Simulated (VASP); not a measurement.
# SiC2N4 (Pn-3m) in VASP: a series of runs

The runs below take SiC2N4 through relaxation of the atoms, single point, with PBEsol.

Program: VASP 6.6.1. These are calculated values, not measurements. Logs are shortened: lines on timing, memory, paths and dates and some standing lists are left out, and cuts for length are marked.

## 1. The cell of the first run

It takes space group Pn-3m (No. 224, cubic). Conventional cell: a = 6.463 Å, b = 6.463 Å, c = 6.463 Å, α = 90.00°, β = 90.00°, γ = 90.00°. Within 2.2 Å of Si (site symmetry -43m) lie 4 N at 1.62 Å. Within 1.6 Å of C (site symmetry -3m) lie 2 N at 1.18 Å. Within 1.7 Å of N (site symmetry 3m) lie 1 C at 1.18 Å and 1 Si at 1.62 Å.

## 2. Relaxation of the atoms, PBEsol (19.28 Å³/atom)

Contents of INCAR:

```
ALGO = Normal
EDIFF = 1E-7
EDIFFG = -0.01
ENCUT = 520
GGA = PS
IBRION = 2
ISIF = 2
ISMEAR = 0
LASPH = True
LCHARG = False
LREAL = False
LWAVE = False
NELM = 100
NSW = 50
PREC = Accurate
SIGMA = 0.02
```

Contents of KPOINTS:

```
k-points
0
Gamma
  4 4 4
```

Contents of POSCAR:

```
SiC2N4
1.0
    6.4626438215      0.0000000000      0.0000000000
    0.0000000000      6.4626438215      0.0000000000
    0.0000000000      0.0000000000      6.4626438215
Si C N
2 4 8
Direct
    0.5000000000      0.5000000000      0.5000000000
    0.0000000000      0.0000000000      0.0000000000
    0.7500000000      0.2500000000      0.2500000000
    0.2500000000      0.2500000000      0.7500000000
    0.7500000000      0.7500000000      0.7500000000
    0.2500000000      0.7500000000      0.2500000000
    0.1447837319      0.8552162681      0.1447837319
    0.6447837319      0.6447837319      0.6447837319
    0.8552162681      0.8552162681      0.8552162681
    0.3552162681      0.6447837319      0.3552162681
    0.3552162681      0.3552162681      0.6447837319
    0.6447837319      0.3552162681      0.3552162681
    0.1447837319      0.1447837319      0.8552162681
    0.8552162681      0.1447837319      0.1447837319
```

Potentials or basis: VASP PAW PBE potentials, release 64 (Si, C, N).

Command:

```bash
$ cat potpaw_PBE.64/Si/POTCAR potpaw_PBE.64/C/POTCAR potpaw_PBE.64/N/POTCAR > POTCAR
$ mpirun -np 1 vasp_std > vasp.out
```

OUTCAR:

```text
EDIFF = 1E-7
   EDIFFG = -0.01
   ENCUT = 520
   GGA = PS
   IBRION = 2
   ISIF = 2
   ISMEAR = 0
   LASPH = True
   LREAL = False
   NELM = 100
   NSW = 50
   PREC = Accurate

 ion  position               nearest neighbor table
   1  0.500  0.500  0.500-   8 1.62  10 1.62  11 1.62  12 1.62
   2  0.000  0.000  0.000-   7 1.62   9 1.62  13 1.62  14 1.62
   3  0.750  0.250  0.250-  12 1.18  14 1.18
   4  0.250  0.250  0.750-  11 1.18  13 1.18
   5  0.750  0.750  0.750-   8 1.18   9 1.18
   6  0.250  0.750  0.250-   7 1.18  10 1.18
   7  0.145  0.855  0.145-   6 1.18   2 1.62
   8  0.645  0.645  0.645-   5 1.18   1 1.62
   9  0.855  0.855  0.855-   5 1.18   2 1.62
  10  0.355  0.645  0.355-   6 1.18   1 1.62
  11  0.355  0.355  0.645-   4 1.18   1 1.62
  12  0.645  0.355  0.355-   3 1.18   1 1.62
  13  0.145  0.145  0.855-   4 1.18   2 1.62
  14  0.855  0.145  0.145-   3 1.18   2 1.62

  LATTYP: Found a simple cubic cell.
 ALAT       =     6.4626438215

  Lattice vectors:

 A1 = (   6.4626438215,   0.0000000000,   0.0000000000)
 A2 = (   0.0000000000,   6.4626438215,   0.0000000000)
 A3 = (   0.0000000000,   0.0000000000,   6.4626438215)

Analysis of symmetry for initial positions (statically):
=====================================================================
 Subroutine PRICEL returns:
 Original cell was already a primitive cell.

 Routine SETGRP: Setting up the symmetry group for a
 simple cubic supercell.

 Subroutine GETGRP returns: Found 48 space group operations
 (whereof 24 operations were pure point group operations)
 out of a pool of 48 trial point group operations.

The static configuration has the point symmetry T_d .
 The point group associated with its full space group is O_h .

Analysis of symmetry for dynamics (positions and initial velocities):
=====================================================================
 Subroutine PRICEL returns:
 Original cell was already a primitive cell.

 Routine SETGRP: Setting up the symmetry group for a
 simple cubic supercell.

 Subroutine GETGRP returns: Found 48 space group operations
 (whereof 24 operations were pure point group operations)
 out of a pool of 48 trial point group operations.

The dynamic configuration has the point symmetry T_d .
 The point group associated with its full space group is O_h .

 Subroutine INISYM returns: Found 48 space group operations
 (whereof 24 operations are pure point group operations),
 and found     1 'primitive' translations

----------------------------------------------------------------------------------------

                                     Primitive cell

  volume of cell :     269.9173

  direct lattice vectors                    reciprocal lattice vectors
     6.462643822  0.000000000  0.000000000     0.154735435  0.000000000  0.000000000
     0.000000000  6.462643822  0.000000000     0.000000000  0.154735435  0.000000000
     0.000000000  0.000000000  6.462643822     0.000000000  0.000000000  0.154735435

  length of vectors
     6.462643822  6.462643822  6.462643822     0.154735435  0.154735435  0.154735435

  position of ions in fractional coordinates (direct lattice)
     0.500000000  0.500000000  0.500000000
     0.000000000  0.000000000  0.000000000
     0.750000000  0.250000000  0.250000000
     0.250000000  0.250000000  0.750000000
     0.750000000  0.750000000  0.750000000
     0.250000000  0.750000000  0.250000000
     0.144783732  0.855216268  0.144783732
     0.644783732  0.644783732  0.644783732
     0.855216268  0.855216268  0.855216268
     0.355216268  0.644783732  0.355216268
     0.355216268  0.355216268  0.644783732
     0.644783732  0.355216268  0.355216268
     0.144783732  0.144783732  0.855216268
     0.855216268  0.144783732  0.144783732

  ion indices of the primitive-cell ions
   primitive index   ion index
                 1           1
                 2           2
                 3           3
                 4           4
                 5           5
                 6           6
                 7           7
                 8           8
                 9           9
                10          10
                11          11
                12          12
                13          13
                14          14

----------------------------------------------------------------------------------------

 KPOINTS: k-points

Automatic generation of k-mesh.
 Grid dimensions read from file:
 generate k-points for:    4    4    4

 Generating k-lattice:

  Cartesian coordinates                     Fractional coordinates (reciprocal lattice)
     0.038683859  0.000000000  0.000000000     0.250000000  0.000000000  0.000000000
     0.000000000  0.038683859  0.000000000     0.000000000  0.250000000  0.000000000
     0.000000000  0.000000000  0.038683859     0.000000000  0.000000000  0.250000000

  Length of vectors
     0.038683859  0.038683859  0.038683859

  Shift w.r.t. Gamma in fractional coordinates (k-lattice)
     0.000000000  0.000000000  0.000000000

 Subroutine IBZKPT returns following result:
 ===========================================

 Found     10 irreducible k-points:

 Following reciprocal coordinates:
            Coordinates               Weight
  0.000000  0.000000  0.000000      1.000000
  0.250000  0.000000  0.000000      6.000000
  0.500000  0.000000  0.000000      3.000000
  0.250000  0.250000  0.000000     12.000000
  0.500000  0.250000  0.000000     12.000000
  0.500000  0.500000  0.000000      3.000000
  0.250000  0.250000  0.250000      8.000000
  0.500000  0.250000  0.250000     12.000000
  0.500000  0.500000  0.250000      6.000000
  0.500000  0.500000  0.500000      1.000000
   k-points           NKPTS =     10   k-points in BZ     NKDIM =     10   number of bands    NBANDS=     40
   number of dos      NEDOS =    301   number of ions     NIONS =     14
   total plane-waves  NPLWV = 110592
   dimension x,y,z NGX =    48 NGY =   48 NGZ =   48
   dimension x,y,z NGXF=    96 NGYF=   96 NGZF=   96
   ions per type =               2   4   8
   NGX,Y,Z   is equivalent  to a cutoff of  12.35, 12.35, 12.35 a.u.
   NGXF,Y,Z  is equivalent  to a cutoff of  24.70, 24.70, 24.70 a.u.
 SYSTEM =  unknown system
   PREC   = accura    normal or accurate (medium, high low for compatibility)
   ISTART =      0    job   : 0-new  1-cont  2-samecut
   ICHARG =      2    charge: 1-file 2-atom 10-const
   ISPIN  =      1    spin polarized calculation?
   LNONCOLLINEAR =      F non collinear calculations
   LSORBIT =      F    spin-orbit coupling
   LASPH  =      T    aspherical Exc in radial PAW
   ENCUT  =  520.0 eV  38.22 Ry    6.18 a.u.  12.02 12.02 12.02*2*pi/ulx,y,z
   NELM   =    100;   NELMIN=  2; NELMDL= -5     # of ELM steps
   EDIFF  = 0.1E-06   stopping-criterion for ELM
   LREAL  =      F    real-space projection
   EDIFFG = -.1E-01   stopping-criterion for IOM
   NSW    =     50    number of steps for IOM
   IBRION =      2    ionic relax: 0-MD 1-quasi-New 2-CG
   NFREE  =      1    steps in history (QN), initial steepest desc. (CG)
   ISIF   =      2    stress and relaxation
   ISYM   =      2    0-nonsym 1-usesym 2-fastsym
   POTIM  = 0.5000    time-step for ionic-motion
   TEBEG  =    0.0;   TEEND  =   0.0 temperature during run
   PSTRESS=    0.0 pullay stress
   NELECT =      64.0000    total number of electrons
   NUPDOWN=      -1.0000    fix difference up-down
   EMIN   =  10.00;   EMAX   =-10.00  energy-range for DOS
   EFERMI =   0.00;   METHOD = LEGACY
   ISMEAR =     0;   SIGMA  =   0.02  broadening in eV -4-tet -1-fermi 0-gaus
   EFERMI_NEDOS =   21; number of points for ismear=-14 and -15
   IALGO  =     38    algorithm
   IMIX   =      4    mixing-type and parameters
     AMIX     =   0.40;   BMIX     =  1.00
     AMIX_MAG =   1.60;   BMIX_MAG =  1.00
  volume/ion in A,a.u.               =      19.28       130.11
  Fermi-wavevector in a.u.,A,eV,Ry     =   1.013269  1.914800 13.969283  1.026713
  Thomas-Fermi vector in A             =   2.146427
   LORBIT       =      0    0 simple, 1 ext, 2 COOP (PROOUT), +10 PAW based schemes
   GGA     = PS    functional components
   LHFCALC =     F    Hartree Fock is set to
   AEXX    =    0.0000 exact exchange contribution
   IVDW    =     0    specifies the selected vdW correction
   LEPSILON=     F    determine dielectric tensor
   LRPA    =     F    only Hartree local field effects (RPA)
 conjugate gradient relaxation of ions
 non-spin polarized calculation
 Gauss-broadening in eV      SIGMA  =   0.02
  energy-cutoff  :      520.00
  volume of cell :      269.92
 maximum number of plane-waves:      7312
   NGX = 25   NGY = 25   NGZ = 25

--------------------------------------- Ionic step        1  -------------------------------------------

 number of electron      63.9999994 magnetization

 Free energy of the ion-electron system (eV)
  ---------------------------------------------------
  ext. energy  EPLUGINS =         0.00000000
  ---------------------------------------------------
  free energy    TOTEN  =      -120.77556090 eV

  energy without entropy =     -120.77556090  energy(sigma->0) =     -120.77556090

------------------------ aborting loop because EDIFF is reached ----------------------------------------

  FORCE on cell =-STRESS in cart. coord.  units (eV):
  Direction    XX          YY          ZZ          XY          YZ          ZX
  --------------------------------------------------------------------------------------
  -------------------------------------------------------------------------------------
  Total       21.4493915     21.4493915     21.4493915      0.0000000     -0.0000000     -0.0000000
  in kB      127.3194916    127.3194916    127.3194916      0.0000000     -0.0000000     -0.0000000
  external PRESSURE =     127.3194916 kB  Pullay stress =       0.0000000 kB
[... 81 lines left out ...]
  energy  without entropy=     -119.9679917862  energy(sigma->0) =     -119.96799179

--------------------------------------- Ionic step        3  -------------------------------------------

 number of electron      63.9999997 magnetization

 Free energy of the ion-electron system (eV)
  ---------------------------------------------------
  ext. energy  EPLUGINS =         0.00000000
  ---------------------------------------------------
  free energy    TOTEN  =      -120.79290724 eV

  energy without entropy =     -120.79290724  energy(sigma->0) =     -120.79290724

 E-fermi :  -1.1840     XC(G=0):  -6.6503

 val. band max:       -1.2702785684   @ k =   0.0000   0.0000   0.0000
 cond. band min:       3.1278552790   @ k =   0.2500   0.2500   0.2500
 fundamental gap:      4.3981338474
 Fermi energy:        -1.1839563303

 k-point     1 :       0.0000    0.0000    0.0000
  band No.  band energies     occupation
      1     -19.9308      2.00000
      2     -19.4434      2.00000
      3     -19.4434      2.00000
      4     -19.4434      2.00000
      5     -18.5309      2.00000
      6     -17.6471      2.00000
[... 460 lines left out ...]
  FREE ENERGIE OF THE ION-ELECTRON SYSTEM (eV)
  ---------------------------------------------------
  free  energy   TOTEN  =      -120.7929072429 eV

  energy  without entropy=     -120.7929072428  energy(sigma->0) =     -120.79290724

 reached required accuracy - stopping structural energy minimisation
```

Wall time 4.1 min (1 thread of Intel Xeon Platinum 8259CL at 2.50GHz (Skylake/Cascade Lake), shared host); peak memory 0.37 GiB.

Results:

```
Free energy               : -120.7929 eV
Energy gained by relaxing : 1.2 meV/atom
Ionic steps               : 3
Pressure after relaxing   : 12.2 GPa
Band gap on the k mesh    : 4.40 eV (least direct gap 4.41 eV)
```

Forces in eV/Å, atoms in the order of the input:
```
Si   0.000  0.000  0.000
Si   0.000  0.000  0.000
C    0.000  0.000  0.000
C    0.000  0.000  0.000
C    0.000  0.000  0.000
C    0.000  0.000  0.000
N    0.001 -0.001  0.001
N    0.001  0.001  0.001
N   -0.001 -0.001 -0.001
N   -0.001  0.001 -0.001
N   -0.001 -0.001  0.001
N    0.001 -0.001 -0.001
N    0.001  0.001 -0.001
N   -0.001  0.001  0.001
```

Step by step:
```csv
step,energy change (eV),largest force (eV/Å),pressure (GPa)
1,0.0000,0.8511,12.73
2,0.8076,5.6431,9.75
3,-0.0173,0.0023,12.23
```

Final structure:
```xyz
14
Lattice="6.4626 0.0000 0.0000 0.0000 6.4626 0.0000 0.0000 0.0000 6.4626" Properties=species:S:1:pos:R:3 pbc="T T T"
Si    3.2313    3.2313    3.2313
Si    0.0000    0.0000    0.0000
C     4.8470    1.6157    1.6157
C     1.6157    1.6157    4.8470
C     4.8470    4.8470    4.8470
C     1.6157    4.8470    1.6157
N     0.9327    5.5299    0.9327
N     4.1641    4.1641    4.1641
N     5.5299    5.5299    5.5299
N     2.2986    4.1641    2.2986
N     2.2986    2.2986    4.1641
N     4.1641    2.2986    2.2986
N     0.9327    0.9327    5.5299
N     5.5299    0.9327    0.9327
```

Levels at points of the mesh, in eV from the valence-band top:
```csv
k point,band 30,band 31,band 32,band 33,band 34,band 35
"(0.00, 0.00, 0.00)",0.00,0.00,0.00,4.49,4.55,4.55
"(0.50, 0.00, 0.00)",-0.91,-0.55,-0.55,4.87,4.87,5.24
"(0.50, 0.50, 0.00)",-0.94,-0.56,-0.56,4.93,4.93,5.12
"(0.50, 0.50, 0.50)",-0.03,-0.03,-0.03,4.43,4.43,4.43
```

Caveat: the PAW data sets were made with another functional, which shifts forces and pressure a little. A k mesh can miss the band edges.

## 3. Single point, PBEsol (21.82 Å³/atom)

This run uses another cell than the first one, of 21.82 Å³/atom.

Contents of INCAR:

```
SYSTEM = SiC2N4
ALGO     = Normal         ! electronic algorithm
EDIFF    = 1E-6           ! SCF threshold, eV
ENCUT    = 520            ! plane-wave cutoff, eV
GGA      = PS             ! functional
ISIF     = 2              ! what is computed and relaxed
ISMEAR   = 0              ! smearing method
LASPH    = .True.         ! aspherical terms in the spheres
LCHARG   = .False.        ! write CHGCAR
LREAL    = .False.        ! projectors in reciprocal space
LWAVE    = .False.        ! write WAVECAR
NBANDS   = 45             ! bands
NELM     = 80             ! most SCF steps
PREC     = Accurate       ! precision mode
SIGMA    = 0.02           ! smearing width, eV
```

Contents of KPOINTS:

```
k-points
0
Gamma
  4 4 4
  0 0 0
```

Contents of POSCAR:

```
SiC2N4
1.0
    6.7350707970      0.0000000000      0.0000000000
    0.0000000000      6.7350707970      0.0000000000
    0.0000000000      0.0000000000      6.7350707970
Si C N
2 4 8
Direct
    0.5000000000      0.5000000000      0.5000000000
    0.0000000000      0.0000000000      0.0000000000
    0.7500000000      0.2500000000      0.2500000000
    0.2500000000      0.2500000000      0.7500000000
    0.7500000000      0.7500000000      0.7500000000
    0.2500000000      0.7500000000      0.2500000000
    0.1459094840      0.8540905160      0.1459094840
    0.6459094840      0.6459094840      0.6459094840
    0.8540905160      0.8540905160      0.8540905160
    0.3540905160      0.6459094840      0.3540905160
    0.3540905160      0.3540905160      0.6459094840
    0.6459094840      0.3540905160      0.3540905160
    0.1459094840      0.1459094840      0.8540905160
    0.8540905160      0.1459094840      0.1459094840
```

Potentials or basis: VASP PAW PBE potentials, release 64 (Si, C, N).

Command:

```bash
$ cat potpaw_PBE.64/Si/POTCAR potpaw_PBE.64/C/POTCAR potpaw_PBE.64/N/POTCAR > POTCAR
$ mpirun -np 1 vasp_std > vasp.out
```

Run time: 93 s. Hardware: 1 thread of Intel Xeon Platinum 8559C (Emerald Rapids), shared host; peak memory 0.38 GiB.

The run converged. Its results:

```
Free energy            : -121.6794 eV
Pressure               : -2.9 GPa
Largest force          : 0.122 eV/Å
Band gap on the k mesh : 4.17 eV (least direct gap 4.18 eV)
```

Forces in eV/Å, atoms in the order of the input:
```
Si   0.000  0.000  0.000
Si   0.000  0.000  0.000
C    0.000  0.000  0.000
C    0.000  0.000  0.000
C    0.000  0.000  0.000
C    0.000  0.000  0.000
N   -0.071  0.071 -0.071
N   -0.071 -0.071 -0.071
N    0.071  0.071  0.071
N    0.071 -0.071  0.071
N    0.071  0.071 -0.071
N   -0.071  0.071  0.071
N   -0.071 -0.071  0.071
N    0.071 -0.071 -0.071
```

Levels at points of the mesh, in eV from the valence-band top:
```csv
k point,band 29,band 30,band 31,band 32,band 33,band 34,band 35,band 36
"(0.00, 0.00, 0.00)",-1.46,0.00,0.00,0.00,4.33,4.33,4.33,4.62
"(0.50, 0.00, 0.00)",-0.74,-0.74,-0.47,-0.47,4.67,4.67,4.90,4.90
"(0.50, 0.50, 0.00)",-0.77,-0.77,-0.48,-0.48,4.72,4.72,4.80,4.80
"(0.50, 0.50, 0.50)",-1.47,-0.02,-0.02,-0.02,4.23,4.23,4.23,5.37
```

Caveat: the PAW data sets were made with another functional, which shifts forces and pressure a little. A k mesh can miss the band edges.

(Part 1 of 2 ends here.)
